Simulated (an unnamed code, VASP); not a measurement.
# SnSb (Stistaite): VASP beside the unnamed code, part 2 of 2

One calculation is typed for both programs; each brings its own data sets. How far apart do they land? The cell is taken from a series of runs on this material, whose earlier steps may have relaxed, scaled, displaced or heated it; both programs get it as it stands.

VASP 6.6.1 and the unnamed code.

So far: Starting point; the unnamed code: relaxation of cell and atoms, LDA; VASP: relaxation of cell and atoms, LDA; Differences.

## Step 5: VASP: zone-centre phonons, LDA

Level of this step: LDA; plane waves and PAW (Sn_d, Sb) (VASP).

Second derivatives magnify differences that forces hide, and they need a tight electronic threshold.

File INCAR:

```
SYSTEM = SnSb
PREC = Accurate
ENCUT = 500
EDIFF = 1E-08
NELM = 120
ISMEAR = 1
SIGMA = 0.15
LREAL = .FALSE.
ALGO = Normal
GGA = CA
NBANDS = 15
LORBIT = 11
LWAVE = .FALSE.
LCHARG = .FALSE.
ISIF = 2
IBRION = 8
LASPH = .TRUE.
GGA_COMPAT = .FALSE.
KPAR = 2
```

File POSCAR:

```
SnSb
1.0
    2.1346961845      1.2324674168      3.4865837589
   -2.1346961845      1.2324674168      3.4865837589
    0.0000000000     -2.4649348335      3.4865837589
Sn Sb
1 1
Direct
    0.0000000000      0.0000000000      0.0000000000
    0.5000000000      0.5000000000      0.5000000000
```

File KPOINTS:

```
Automatic mesh
0
Gamma
12 12 12
0 0 0
```

Potentials, in the order of the species: Sn_d and Sb (LDA family, release 64).

Started as:

```
> mpirun -np 2 vasp_std
```

Numbers of over 12 decimals in the logs are rounded to 6 here.

What it wrote:

```text
[... set-up lines as in an earlier step ...]
 entering main loop
       N       E                     dE             d eps       ncg     rms          rms(c)
DAV:   1     0.114757907467E+03    0.11476E+03   -0.86738E+03  5719   0.142E+03
DAV:   2    -0.116915424916E+00   -0.11487E+03   -0.11251E+03  6328   0.354E+02
DAV:   3    -0.915752683431E+01   -0.90406E+01   -0.89420E+01  7203   0.891E+01
DAV:   4    -0.938426921324E+01   -0.22674E+00   -0.22666E+00  6534   0.155E+01
[...]
DAV:  11    -0.935609706919E+01    0.29879E-07   -0.89838E-07  7669   0.101E-02    0.326E-03
DAV:  12    -0.935609705879E+01    0.10394E-07   -0.12240E-07  7669   0.392E-03    0.399E-04
DAV:  13    -0.935609705887E+01   -0.73669E-10   -0.31123E-09  4501   0.470E-04
   1 F= -.93560971E+01 E0= -.93556796E+01  d E =-.125241E-02
 Linear response reoptimize wavefunctions to high precision
DAV:   1    -0.935609705883E+01    0.40018E-10   -0.51176E-10  4683   0.269E-04
 Linear response DOF=           4
 Linear response progress:
  Degree of freedom:   1/  4
[...]
RMM:  10    -0.265464776024E-01   -0.14898E-07   -0.65718E-09 29178   0.253E-05    0.129E-06
RMM:  11    -0.265464781421E-01   -0.53968E-09   -0.16873E-08 23269   0.209E-05    0.170E-07
 first order change of Fermi-energy  -0.10315E-04
 force on displaced ion       2 direction 1 :  -1.482  -0.000  -0.000
 Linear response progress:
  Degree of freedom:   4/  4
       N       E                     dE             d eps       ncg     rms          rms(c)
RMM:   1    -0.283215681566E-01   -0.28322E-01    0.98714E-03 10788   0.113E+00
RMM:   2    -0.263423594047E-01    0.19792E-02   -0.19859E-03 10498   0.243E-01    0.458E-02
RMM:   3    -0.264162219929E-01   -0.73863E-04   -0.95145E-05 10706   0.633E-02    0.263E-02
RMM:   4    -0.265302044902E-01   -0.11398E-03   -0.13606E-05 10569   0.264E-02    0.479E-03
RMM:   5    -0.265524300065E-01   -0.22226E-04   -0.75735E-07 10915   0.611E-03    0.103E-03
RMM:   6    -0.265500973222E-01    0.23327E-05   -0.22590E-08 10527   0.184E-03    0.514E-04
RMM:   7    -0.265494660439E-01    0.63128E-06    0.19022E-08 10993   0.431E-04    0.556E-05
RMM:   8    -0.265494726412E-01   -0.65974E-08    0.20635E-08 11427   0.104E-04    0.171E-05
 first order change of Fermi-energy   0.72137E-03
 force on displaced ion       2 direction 3 :   0.000  -0.000  -1.480
 Linear response finished
```

Hardware: 2 MPI ranks of Intel Xeon Platinum 8488C (Sapphire Rapids), shared host.

Parts of OUTCAR (step 5):

```text
  Total        0.0516235      0.0516235      0.0504334      0.0000000      0.0000000      0.0000000
  in kB        1.5027777      1.5027777      1.4681359      0.0000000      0.0000000      0.0000000
  external PRESSURE =       1.4912304 kB  Pullay stress =       0.0000000 kB

 POSITION                                       TOTAL-FORCE (eV/Angst)
 -----------------------------------------------------------------------------------
      0.00000      0.00000      0.00000         0.000000     -0.000000      0.000000
      0.00000      0.00000      5.22988        -0.000000      0.000000      0.000000
 -----------------------------------------------------------------------------------
    total drift:                               -0.000000     -0.000000     -0.000000

[... 1 part as in an earlier step ...]

[... 1 further part left out ...]
```

## Step 6: unnamed code: zone-centre phonons, LDA

The same cell, functional (in two slightly different forms), mesh and smearing now go to the unnamed code, which takes its cutoff from its data sets.

The cell is taken from a series of runs on this material, whose earlier steps may have relaxed, scaled, displaced or heated it; both programs get it as it stands.

File input.yaml:

```yaml
crystal:
  lattice:
    - [2.1346961845, 1.2324674168, 3.4865837589]
    - [-2.1346961845, 1.2324674168, 3.4865837589]
    - [0.0, -2.4649348335, 3.4865837589]
  atoms:
    - { symbol: Sn, position: [0.0, 0.0, 0.0] }
    - { symbol: Sb, position: [0.5, 0.5, 0.5] }
kpoints:
  mp_grid: { grid: [12, 12, 12] }
hamiltonian:
  xc: lda
scf:
  occupations: { method: methfessel_paxton, width: 0.15 }
output:
  eigenvalues: true
phonons:
  method: dfpt
```

Started as:

```
> dft run input.yaml --threads 4 --pin off --max-ram 7168MiB --backend cpu --events-out ev --progress --plain --runs-dir out
```

What it wrote:

```text
[...]
Crystal: 2 atoms, lattice volume = 55.038 Å³
Basis set: ecut = 420 eV, 1067 PW (Γ), exchange–correlation on 60×60×60 points (8 copies of the dense FFT grid, shifted against one another)
Bands: 19, of which v1, the nominal top of the filled ones, is band 15 counted from 1 (14 counted from 0)
Symmetry: 12 space group operations
k-points: 476 of 1728 (irreducible under 2 space group operations, time reversal used)
[...]
k mesh reduced under 2 symmetry operations, with k and −k counted as one. Each operation leaves every solved perturbation unchanged. A smaller set is not used because it would not reduce the number of displacements times k-points to solve
  ASR residual: 1.069e-4 → 0.000e0 eV/Å²; symmetrization residual: 2.138e-5 eV/Å²
  ASR residual per site (eV/Å²): 1.07e-4 5.11e-5
  Γ frequencies (cm⁻¹): 0.00 0.00 0.00 80.17 80.23 80.23
  non-analytic LO–TO correction: not included (Born effective charges unavailable; polar crystals: no LO–TO splitting at Γ)
[key lines of the parts left out:]
SCF converged after 9 iterations
Free energy (F): -12215.403707 eV
Fermi energy:    10.445588 eV
```

Wall time 57 s (4 threads of Intel Xeon Platinum 8259CL at 2.50GHz (Skylake/Cascade Lake), shared host); peak memory 1.7 GiB.

## Step 7: Side by side

What differs besides the data sets and the points named for the pairs above, as far as they apply: the data sets hold 29 valence electrons in the unnamed code (on its default PAW (the set named soft_2) files) and 19 in VASP. Total energies have different zeros and are not compared.

The two programs side by side:

```csv
quantity,unnamed code,VASP,difference
optical mode 1 to 3 (cm⁻¹),80.2,81.9,-2.12 %
```

Modes are paired by rising frequency, not by their patterns, so a pair may set unlike modes beside each other; they are those without the splitting of longitudinal modes.

## Step 8: What came out

| Quantity | Value |
| --- | --- |
| difference in volume (relaxation of cell and atoms, LDA) | -0.24 % |
| r.m.s. difference of the optical zone-centre modes, each program's sorted by frequency (zone-centre phonons, LDA) | 1.7 cm⁻¹ |
| difference in optical mode 1 to 3 (zone-centre phonons, LDA) | -2.1 % |

**Reading.** The difference in volume is -0.24 % (relaxation of cell and atoms, LDA), within the 1.2 % picked in this series as the mark of a large difference, as far as the stopping tolerances let one tell. The data sets hold unlike numbers of valence electrons (29 in the unnamed code and 19 in VASP), so part of the differences may come from the potentials. Among the rows given in per cent, the largest difference of the zone-centre phonons, LDA pair is in optical mode 1 to 3, -2.1 %. Such differences can come from data sets, numerical settings and the points named under the comparisons, not from the functional's error against experiment.

[Lines on the potential files, build, host, timing and source positions are cut from VASP's logs without a mark.]

[Logs are printed without paths, hosts, clocks, repeated set-up lines and the standing remarks that a program may print on its own settings, such as how far it seeks lower states.]

[Hosts, paths, dates, database ids (printed as entryN), source tags and the programs' standing remarks are cut or masked in the printed files.]

[VASP runs that did not converge can be left out without a line of their own.]
